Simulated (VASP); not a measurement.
# Mg in VASP: single point with PBE

Aim: the single point of Mg with PBE.

Program: VASP 6.6.1. These are calculated values, not measurements. Logs are shortened: lines on timing, memory, paths and dates and some standing lists are left out, and cuts for length are marked.

## (1) The cell of the first run

The cell holds a slab with vacuum, 8 atoms: a = 3.209 Å, b = 5.210 Å, c = 23.264 Å, α = 90.00°, β = 90.00°, γ = 90.00°.

## (2) Single point, PBE

The input, INCAR:

```
SYSTEM = Mg
  PREC = Accurate
  ENCUT = 520
  EDIFF = 1E-6
  ISMEAR = -1
  SIGMA = 0.05
  LREAL = .FALSE.
  LASPH = .TRUE.
  NELM = 80
  ALGO = Normal
  ISIF = 2
  LWAVE = .FALSE.
  LCHARG = .TRUE.
  GGA = PE
  LELF = .TRUE.
  LVHAR = .TRUE.
  NBANDS = 18
```

The input, KPOINTS:

```
regular mesh
0
G
  10 6 1
  0 0 0
```

The input, POSCAR:

```
Mg
1.0
    3.2093000000      0.0000000000      0.0000000000
    0.0000000000      5.2103000000      0.0000000000
    0.0000000000      0.0000000000     23.2644510946
Mg
8
Direct
    1.0000000000      0.2500000000      0.6948361385
    0.5000000000      0.7500000000      0.6613315637
    0.5000000000      0.2500000000      0.5777217213
    0.0000000000      0.7500000000      0.5398223500
    0.0000000000      0.2500000000      0.4601776500
    0.5000000000      0.7500000000      0.4222782787
    0.5000000000      0.2500000000      0.3386684363
    1.0000000000      0.7500000000      0.3051638615
```

Potentials or basis: VASP PAW PBE potentials, release 64 (Mg).

Started as:

```bash
$ cat potpaw_PBE.64/Mg/POTCAR > POTCAR
$ mpirun -np 1 vasp_std > vasp.out
```

OUTCAR:

```text
SYSTEM = Mg
   PREC = Accurate
   ENCUT = 520
   EDIFF = 1E-6
   ISMEAR = -1
   LREAL = .FALSE.
   LASPH = .TRUE.
   NELM = 80
   ISIF = 2
   GGA = PE

 ion  position               nearest neighbor table
   1  0.000  0.250  0.695-   2 3.16   2 3.16   2 3.16   2 3.16   3 3.16   3 3.16
   2  0.500  0.750  0.661-   1 3.16   1 3.16   1 3.16   1 3.16   4 3.25   4 3.25   3 3.25   3 3.25

   3  0.500  0.250  0.578-   1 3.16   1 3.16   5 3.17   5 3.17   4 3.18   4 3.18   4 3.18   4 3.18
                             2 3.25   2 3.25
   4  0.000  0.750  0.540-   6 3.17   6 3.17   3 3.18   3 3.18   3 3.18   3 3.18   5 3.20   5 3.20
                             2 3.25   2 3.25
   5  0.000  0.250  0.460-   3 3.17   3 3.17   6 3.18   6 3.18   6 3.18   6 3.18   4 3.20   4 3.20
                             7 3.25   7 3.25
   6  0.500  0.750  0.422-   8 3.16   8 3.16   4 3.17   4 3.17   5 3.18   5 3.18   5 3.18   5 3.18
                             7 3.25   7 3.25
   7  0.500  0.250  0.339-   8 3.16   8 3.16   8 3.16   8 3.16   5 3.25   5 3.25   6 3.25   6 3.25

   8  0.000  0.750  0.305-   7 3.16   7 3.16   7 3.16   7 3.16   6 3.16   6 3.16

  LATTYP: Found a simple orthorhombic cell.
 ALAT       =     3.2093000000
 B/A-ratio  =     1.6235004518
 C/A-ratio  =     7.2490733476

  Lattice vectors:

 A1 = (   3.2093000000,   0.0000000000,   0.0000000000)
 A2 = (   0.0000000000,   5.2103000000,   0.0000000000)
 A3 = (   0.0000000000,   0.0000000000,  23.2644510946)

Analysis of symmetry for initial positions (statically):
=====================================================================
 Subroutine PRICEL returns:
 Original cell was already a primitive cell.

 Routine SETGRP: Setting up the symmetry group for a
 simple orthorhombic supercell.

 Subroutine GETGRP returns: Found  8 space group operations
 (whereof  4 operations were pure point group operations)
 out of a pool of  8 trial point group operations.

The static configuration has the point symmetry C_2h.
 The point group associated with its full space group is D_2h.

Analysis of symmetry for dynamics (positions and initial velocities):
=====================================================================
 Subroutine PRICEL returns:
 Original cell was already a primitive cell.

 Routine SETGRP: Setting up the symmetry group for a
 simple orthorhombic supercell.

 Subroutine GETGRP returns: Found  8 space group operations
[... 120 lines left out ...]
   NFREE  =      0    steps in history (QN), initial steepest desc. (CG)
   ISIF   =      2    stress and relaxation
   ISYM   =      2    0-nonsym 1-usesym 2-fastsym
   POTIM  = 0.5000    time-step for ionic-motion
   TEBEG  =    0.0;   TEEND  =   0.0 temperature during run
   PSTRESS=    0.0 pullay stress
   NELECT =      16.0000    total number of electrons
   NUPDOWN=      -1.0000    fix difference up-down
   EMIN   =  10.00;   EMAX   =-10.00  energy-range for DOS
   EFERMI =   0.00;   METHOD = LEGACY
   ISMEAR =    -1;   SIGMA  =   0.05  broadening in eV -4-tet -1-fermi 0-gaus
   EFERMI_NEDOS =   21; number of points for ismear=-14 and -15
   IALGO  =     38    algorithm
   IMIX   =      4    mixing-type and parameters
     AMIX     =   0.40;   BMIX     =  1.00
     AMIX_MAG =   1.60;   BMIX_MAG =  1.00
  volume/ion in A,a.u.               =      48.63       328.15
  Fermi-wavevector in a.u.,A,eV,Ry     =   0.565101  1.067886  4.344875  0.319339
  Thomas-Fermi vector in A             =   1.602939
   LORBIT       =      0    0 simple, 1 ext, 2 COOP (PROOUT), +10 PAW based schemes
   GGA     = PE    functional components
   LHFCALC =     F    Hartree Fock is set to
   AEXX    =    0.0000 exact exchange contribution
   IVDW    =     0    specifies the selected vdW correction
   LEPSILON=     F    determine dielectric tensor
   LRPA    =     F    only Hartree local field effects (RPA)
 non-spin polarized calculation
  energy-cutoff  :      520.00
  volume of cell :      389.01
 maximum number of plane-waves:     10536
 NGX is ok and might be reduce to    24
   NGX = 11   NGY = 19   NGZ = 87

 number of electron      16.0000000 magnetization

 Free energy of the ion-electron system (eV)
  ---------------------------------------------------
  ext. energy  EPLUGINS =         0.00000000
  ---------------------------------------------------
  free energy    TOTEN  =       -10.79497208 eV

  energy without entropy =      -10.76885710  energy(sigma->0) =      -10.78191459

 E-fermi :  -0.5469     XC(G=0):  -4.7764

 val. band max:       -0.6439136471   @ k =   0.1000   0.5000   0.0000
 cond. band min:      -0.5398121085   @ k =   0.5000   0.1667   0.0000
 fundamental gap:      0.1041015386
 Fermi energy:        -0.5468666055

 k-point     1 :       0.0000    0.0000    0.0000
  band No.  band energies     occupation
      1      -7.2730      2.00000
      2      -6.5230      2.00000
      3      -5.4041      2.00000
      4      -3.8131      2.00000
      5      -2.0792      2.00000
      6      -2.0559      2.00000
[... 481 lines left out ...]
      5      -1.7853      2.00000
      6      -1.7853      2.00000
[... 10 lines left out ...]
     17       2.6388      0.00000
     18       2.6404      0.00000

------------------------ aborting loop because EDIFF is reached ----------------------------------------

  FORCE on cell =-STRESS in cart. coord.  units (eV):
  Direction    XX          YY          ZZ          XY          YZ          ZX
  --------------------------------------------------------------------------------------
  -------------------------------------------------------------------------------------
  Total       -2.8263644     -1.0688821      0.1913021      0.0000000      0.0000000      0.0000000
  in kB      -11.6405333     -4.4022482      0.7878880      0.0000000      0.0000000      0.0000000
  external PRESSURE =      -5.0849645 kB  Pullay stress =       0.0000000 kB

 VOLUME and BASIS-vectors are now :
 -----------------------------------------------------------------------------
  energy-cutoff  :      520.00
  volume of cell :      389.01
      direct lattice vectors                 reciprocal lattice vectors
     3.209300000  0.000000000  0.000000000     0.311594429  0.000000000  0.000000000
     0.000000000  5.210300000  0.000000000     0.000000000  0.191927528  0.000000000
     0.000000000  0.000000000 23.264451095     0.000000000  0.000000000  0.042984036

 POSITION                                       TOTAL-FORCE (eV/Angst)
 -----------------------------------------------------------------------------------
      0.00000      1.30258     16.16498         0.000000      0.000000     -0.009643
      1.60465      3.90773     15.38552         0.000000     -0.000000     -0.008804
      1.60465      1.30258     13.44038         0.000000      0.000000     -0.005519
      0.00000      3.90773     12.55867         0.000000     -0.000000      0.198079
      0.00000      1.30258     10.70578         0.000000      0.000000     -0.198079
      1.60465      3.90773      9.82407         0.000000     -0.000000      0.005519
      1.60465      1.30258      7.87894         0.000000      0.000000      0.008804
      0.00000      3.90773      7.09947         0.000000      0.000000      0.009643
 -----------------------------------------------------------------------------------
    total drift:                                0.000000     -0.000000      0.000000

  FREE ENERGIE OF THE ION-ELECTRON SYSTEM (eV)
  ---------------------------------------------------
  free  energy   TOTEN  =       -10.7949720789 eV

  energy  without entropy=      -10.7688571021  energy(sigma->0) =      -10.78191459
```

OSZICAR:

```text
N       E                     dE             d eps       ncg     rms          rms(c)
DAV:   1     0.238810152606E+02    0.23881E+02   -0.39534E+03   864   0.581E+02
DAV:   2    -0.963653281009E+01   -0.33518E+02   -0.30125E+02  1160   0.751E+01
DAV:   3    -0.111014826514E+02   -0.14649E+01   -0.14048E+01  1096   0.150E+01
[... 11 lines left out ...]
DAV:  15    -0.107949015722E+02   -0.45673E-04   -0.90052E-06   936   0.118E-02    0.165E-03
DAV:  16    -0.107949512049E+02   -0.49633E-04   -0.19881E-06   882   0.540E-03    0.734E-04
DAV:  17    -0.107949632277E+02   -0.12023E-04   -0.31276E-07   838   0.234E-03    0.447E-04
DAV:  18    -0.107949715393E+02   -0.83117E-05   -0.49248E-07   792   0.173E-03    0.126E-04
DAV:  19    -0.107949720789E+02   -0.53959E-06   -0.45357E-08   656   0.907E-04
   1 F= -.10794972E+02 E0= -.10781915E+02  d E =-.261150E-01
```

Run time: 2.9 min. Hardware: 1 thread of AMD EPYC 7R13 (Zen 3), shared host; peak memory 0.42 GiB.

What came out:

```yaml
Free_energy: -10.7950 eV
Largest_force: 0.198 eV/Å
Band_gap_on_the_k_mesh: zero (bands 8 and 9 overlap by 1.43 eV)
```

Forces in eV/Å, atoms in the order of the input:
```
Mg   0.000  0.000 -0.010
Mg   0.000  0.000 -0.009
Mg   0.000  0.000 -0.006
Mg   0.000  0.000  0.198
Mg   0.000  0.000 -0.198
Mg   0.000  0.000  0.006
Mg   0.000  0.000  0.009
Mg   0.000  0.000  0.010
```

Caveat: there is no dipole correction, which matters where the two faces differ.

The gap in the log of VASP goes by the Fermi energy; the results here count the filled bands.